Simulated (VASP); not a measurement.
# CuSn (Sorosite) (P6_3/mmc) in VASP: relaxation of cell and atoms with r2SCAN

Aim: the relaxation of cell and atoms of CuSn (Sorosite) with r2SCAN.

Everything below comes from runs of VASP 6.6.1. Logs are shortened: lines on timing, memory, paths and dates and some standing lists are left out, and cuts for length are marked.

### 1 The cell of the first run

Symmetry: P6_3/mmc, No. 194, hexagonal system. The conventional cell has a = 4.190 Å, b = 4.190 Å, c = 5.086 Å, α = 90.00°, β = 90.00°, γ = 120.00°. Within 3.4 Å of Cu (site symmetry -3m) lie 2 Cu at 2.54 Å and 6 Sn at 2.73 Å. Sn (site symmetry -6m2) has 6 Cu at 2.73 Å and 6 Sn at 3.51 Å within 3.6 Å.

### 2 Relaxation of cell and atoms, r2SCAN

The input, POSCAR:

```
CuSn
1.0
    4.1900000000      0.0000000000      0.0000000000
   -2.0950000000      3.6286464400      0.0000000000
    0.0000000000      0.0000000000      5.0860000000
Cu Sn
2 2
Direct
    0.0000000000      0.0000000000      0.0000000000
    0.0000000000      0.0000000000      0.5000000000
    0.3333333300      0.6666666700      0.2500000000
    0.6666666700      0.3333333300      0.7500000000
```

The input, INCAR.step1:

```
SYSTEM = CuSn
ALGO     = Normal         ! electronic algorithm
EDIFF    = 1E-4           ! SCF threshold, eV
ENCUT    = 600            ! plane-wave cutoff, eV
GGA      = PE             ! functional
ISMEAR   = -1             ! smearing method
LASPH    = .True.         ! aspherical terms in the spheres
LCHARG   = .False.        ! write CHGCAR
LREAL    = .False.        ! projectors in reciprocal space
LWAVE    = .True.         ! write WAVECAR
NELM     = 60             ! most SCF steps
PREC     = Accurate       ! precision mode
SIGMA    = 0.1            ! smearing width, eV
```

The input, INCAR.step2:

```
SYSTEM = CuSn
ALGO     = Normal         ! electronic algorithm
EDIFF    = 1E-7           ! SCF threshold, eV
EDIFFG   = -0.01          ! ionic threshold
ENCUT    = 600            ! plane-wave cutoff, eV
IBRION   = 2              ! ionic algorithm
ISIF     = 3              ! what is computed and relaxed
ISMEAR   = -1             ! smearing method
ISTART   = 1            
LASPH    = .True.         ! aspherical terms in the spheres
LCHARG   = .False.        ! write CHGCAR
LMIXTAU  = .True.       
LREAL    = .False.        ! projectors in reciprocal space
LWAVE    = .False.        ! write WAVECAR
METAGGA  = R2SCAN         ! meta-GGA
NELM     = 60             ! most SCF steps
NSW      = 80             ! ionic steps
PREC     = Accurate       ! precision mode
SIGMA    = 0.1            ! smearing width, eV
```

The input, KPOINTS:

```
k-points
0
Gamma
  9 9 6
  0 0 0
```

Potentials or basis: VASP PAW PBE potentials, release 64 (Cu, Sn_d).

Started as:

```bash
$ cat potpaw_PBE.64/Cu/POTCAR potpaw_PBE.64/Sn_d/POTCAR > POTCAR
$ cp INCAR.step1 INCAR
$ mpirun -np 1 vasp_std > vasp.out
$ cp INCAR.step2 INCAR
$ mpirun -np 1 vasp_std > vasp.out
```

OUTCAR:

```text
SYSTEM = CuSn
   EDIFF = 1E-7
   EDIFFG = -0.01
   ENCUT = 600
   IBRION = 2
   ISIF = 3
   ISMEAR = -1
   ISTART = 1
   LASPH = .True.
   LREAL = .False.
   METAGGA = R2SCAN
   NELM = 60
   NSW = 80
   PREC = Accurate

 ion  position               nearest neighbor table
   1  0.000  0.000  0.000-   2 2.54   2 2.54   4 2.73   3 2.73   3 2.73   4 2.73   4 2.73   3 2.73

   2  0.000  0.000  0.500-   1 2.54   1 2.54   4 2.73   3 2.73   3 2.73   4 2.73   4 2.73   3 2.73

   3  0.333  0.667  0.250-   1 2.73   2 2.73   1 2.73   2 2.73   1 2.73   2 2.73   4 3.51   4 3.51
                             4 3.51   4 3.51   4 3.51   4 3.51
   4  0.667  0.333  0.750-   1 2.73   2 2.73   1 2.73   2 2.73   1 2.73   2 2.73   3 3.51   3 3.51
                             3 3.51   3 3.51   3 3.51   3 3.51

  LATTYP: Found a hexagonal cell.
 ALAT       =     4.1900000000
 C/A-ratio  =     1.2138424821

  Lattice vectors:

 A1 = (   4.1900000000,   0.0000000000,   0.0000000000)
 A2 = (  -2.0950000000,   3.6286464400,   0.0000000000)
 A3 = (   0.0000000000,   0.0000000000,   5.0860000000)

Analysis of symmetry for initial positions (statically):
=====================================================================
 Subroutine PRICEL returns:
 Original cell was already a primitive cell.

 Routine SETGRP: Setting up the symmetry group for a
 hexagonal supercell.

 Subroutine GETGRP returns: Found 24 space group operations
 (whereof 12 operations were pure point group operations)
 out of a pool of 24 trial point group operations.

The static configuration has the point symmetry D_3d.
 The point group associated with its full space group is D_6h.

Analysis of symmetry for dynamics (positions and initial velocities):
=====================================================================
 Subroutine PRICEL returns:
 Original cell was already a primitive cell.

 Routine SETGRP: Setting up the symmetry group for a
 hexagonal supercell.

 Subroutine GETGRP returns: Found 24 space group operations
 (whereof 12 operations were pure point group operations)
 out of a pool of 24 trial point group operations.

The dynamic configuration has the point symmetry D_3d.
 The point group associated with its full space group is D_6h.

 Subroutine INISYM returns: Found 24 space group operations
 (whereof 12 operations are pure point group operations),
 and found     1 'primitive' translations

----------------------------------------------------------------------------------------
[... 106 lines left out ...]
   TEBEG  =    0.0;   TEEND  =   0.0 temperature during run
   PSTRESS=    0.0 pullay stress
   NELECT =      50.0000    total number of electrons
   NUPDOWN=      -1.0000    fix difference up-down
   EMIN   =  10.00;   EMAX   =-10.00  energy-range for DOS
   EFERMI =   0.00;   METHOD = LEGACY
   ISMEAR =    -1;   SIGMA  =   0.10  broadening in eV -4-tet -1-fermi 0-gaus
   EFERMI_NEDOS =   21; number of points for ismear=-14 and -15
   IALGO  =     38    algorithm
   IMIX   =      4    mixing-type and parameters
     AMIX     =   0.40;   BMIX     =  1.00
     AMIX_MAG =   1.60;   BMIX_MAG =  1.00
  volume/ion in A,a.u.               =      19.33       130.46
  Fermi-wavevector in a.u.,A,eV,Ry     =   1.415641  2.675174 27.266615  2.004040
  Thomas-Fermi vector in A             =   2.537058
   LORBIT       =      0    0 simple, 1 ext, 2 COOP (PROOUT), +10 PAW based schemes
   METAGGA = R2SCAN    functional components
   LHFCALC =     F    Hartree Fock is set to
   AEXX    =    0.0000 exact exchange contribution
   IVDW    =     0    specifies the selected vdW correction
   LEPSILON=     F    determine dielectric tensor
   LRPA    =     F    only Hartree local field effects (RPA)
 conjugate gradient relaxation of ions
 non-spin polarized calculation
  energy-cutoff  :      600.00
  volume of cell :       77.33
 maximum number of plane-waves:      2612
 NGX is ok and might be reduce to    36
   NGX = 17   NGY = 17   NGZ = 21

--------------------------------------- Ionic step        1  -------------------------------------------

 number of electron      49.9999987 magnetization

 Free energy of the ion-electron system (eV)
  ---------------------------------------------------
  ext. energy  EPLUGINS =         0.00000000
  ---------------------------------------------------
  free energy    TOTEN  =       -71.11087601 eV

  energy without entropy =      -71.07488165  energy(sigma->0) =      -71.09287883

------------------------ aborting loop because EDIFF is reached ----------------------------------------

  FORCE on cell =-STRESS in cart. coord.  units (eV):
  Direction    XX          YY          ZZ          XY          YZ          ZX
  --------------------------------------------------------------------------------------
  -------------------------------------------------------------------------------------
  Total       -1.3804639     -1.3804639     -1.3867612      0.0000000      0.0000000      0.0000000
  in kB      -28.6022773    -28.6022773    -28.7327518      0.0000000      0.0000000      0.0000000
  external PRESSURE =     -28.6457688 kB  Pullay stress =       0.0000000 kB
[... 63 lines left out ...]
--------------------------------------- Ionic step        3  -------------------------------------------

 number of electron      49.9999979 magnetization

 Free energy of the ion-electron system (eV)
  ---------------------------------------------------
  ext. energy  EPLUGINS =         0.00000000
  ---------------------------------------------------
  free energy    TOTEN  =       -71.13536561 eV

  energy without entropy =      -71.09972025  energy(sigma->0) =      -71.11754293

 E-fermi :   8.3060     XC(G=0): -12.2023

 val. band max:        8.2737417596   @ k =   0.2222   0.0000   0.3333
 cond. band min:       8.3304102736   @ k =   0.3333   0.2222   0.1667
 fundamental gap:      0.0566685141
 Fermi energy:         8.3059600787

 k-point     1 :       0.0000    0.0000    0.0000
  band No.  band energies     occupation
      1     -13.8367      2.00000
      2     -13.8367      2.00000
      3     -13.7992      2.00000
      4     -13.7595      2.00000
      5     -13.7595      2.00000
      6     -13.7528      2.00000
[... 781 lines left out ...]
     29      12.2608      0.00000
     30      15.5597      0.00000

 [... further k-points ...]

------------------------ aborting loop because EDIFF is reached ----------------------------------------

  FORCE on cell =-STRESS in cart. coord.  units (eV):
  Direction    XX          YY          ZZ          XY          YZ          ZX
  --------------------------------------------------------------------------------------
  -------------------------------------------------------------------------------------
  Total       -0.0076788     -0.0076788     -0.0090168      0.0000000      0.0000000      0.0000000
  in kB       -0.1647636     -0.1647636     -0.1934715      0.0000000      0.0000000      0.0000000
  external PRESSURE =      -0.1743329 kB  Pullay stress =       0.0000000 kB
[... 19 lines left out ...]
  FREE ENERGIE OF THE ION-ELECTRON SYSTEM (eV)
  ---------------------------------------------------
  free  energy   TOTEN  =       -71.1353656123 eV

  energy  without entropy=      -71.0997202528  energy(sigma->0) =      -71.11754293

 reached required accuracy - stopping structural energy minimisation
```

OSZICAR.step1:

```text
N       E                     dE             d eps       ncg     rms          rms(c)
DAV:   1     0.474347805634E+03    0.47435E+03   -0.26568E+04  2918   0.307E+03
DAV:   2     0.458290121614E+02   -0.42852E+03   -0.41905E+03  2880   0.611E+02
DAV:   3    -0.151749550301E+02   -0.61004E+02   -0.59262E+02  3150   0.226E+02
DAV:   4    -0.175648955692E+02   -0.23899E+01   -0.23728E+01  3542   0.509E+01
DAV:   5    -0.176845101548E+02   -0.11961E+00   -0.11960E+00  4302   0.114E+01    0.146E+01
DAV:   6    -0.190380382725E+02   -0.13535E+01   -0.48684E+01  3644   0.136E+02    0.116E+01
DAV:   7    -0.153462859711E+02    0.36918E+01   -0.12203E+01  3342   0.687E+01    0.242E+00
DAV:   8    -0.152951943595E+02    0.51092E-01   -0.15831E+00  4114   0.179E+01    0.174E+00
DAV:   9    -0.152753952333E+02    0.19799E-01   -0.16564E-01  4106   0.599E+00    0.300E-01
DAV:  10    -0.152756226624E+02   -0.22743E-03   -0.51466E-03  3926   0.956E-01    0.263E-01
DAV:  11    -0.152748533668E+02    0.76930E-03   -0.16155E-03  3788   0.884E-01    0.848E-02
DAV:  12    -0.152748222095E+02    0.31157E-04   -0.47510E-04  3098   0.309E-01
   1 F= -.15274822E+02 E0= -.15255901E+02  d E =-.378432E-01
```

Wall time 12 min (1 thread of Intel Xeon 6975P-C (Granite Rapids), shared host); peak memory 0.33 GiB.

What came out:

* Free energy: -71.1354 eV
* Relaxed volume: 18.67 Å³/atom
* Relaxed cell: a = 4.142 Å, b = 4.142 Å, c = 5.027 Å, α = 90.00°, β = 90.00°, γ = 120.00°
* Space group after relaxing (to 0.05 Å): P6_3/mmc (No. 194)
* Energy gained by relaxing: 6.1 meV/atom
* Ionic steps: 3
* Pressure after relaxing: 0.0 GPa
* Band gap on the k mesh: zero (band 25 reaches 10.66 eV, above the bottom of band 26 at 5.81 eV)

Step by step:
```tsv
step	energy change (eV)	largest force (eV/Å)	pressure (GPa)	volume (Å³)
1	0.0000	0.0000	-2.86	77.33
2	-0.0195	0.0000	1.40	73.52
3	-0.0245	0.0000	-0.02	74.67
```

Final structure:
```yaml
crystal:
  lattice:
    - [4.14150, 0.00000, 0.00000]
    - [-2.07075, 3.58665, 0.00000]
    - [0.00000, 0.00000, 5.02686]
  atoms:
    - { symbol: Cu, position: [0.00000, 0.00000, 0.00000] }
    - { symbol: Cu, position: [0.00000, 0.00000, 0.50000] }
    - { symbol: Sn, position: [0.33333, 0.66667, 0.25000] }
    - { symbol: Sn, position: [0.66667, 0.33333, 0.75000] }
```

Levels at points of the mesh, in eV from the Fermi level:
```tsv
k point	band 21	band 22	band 23	band 24	band 25	band 26	band 27	band 28	band 29	band 30
(0.00, 0.00, 0.00)	-2.94	-2.94	-1.42	1.16	1.16	2.36	2.36	3.87	4.34	6.27
(0.00, 0.00, 0.50)	-3.55	-3.55	2.12	2.12	2.35	2.35	2.35	2.35	5.03	5.03
```

Caveat: the PAW data sets were made with another functional, which shifts forces and pressure a little; spin-orbit coupling is left out, which moves the levels of the heavy elements.
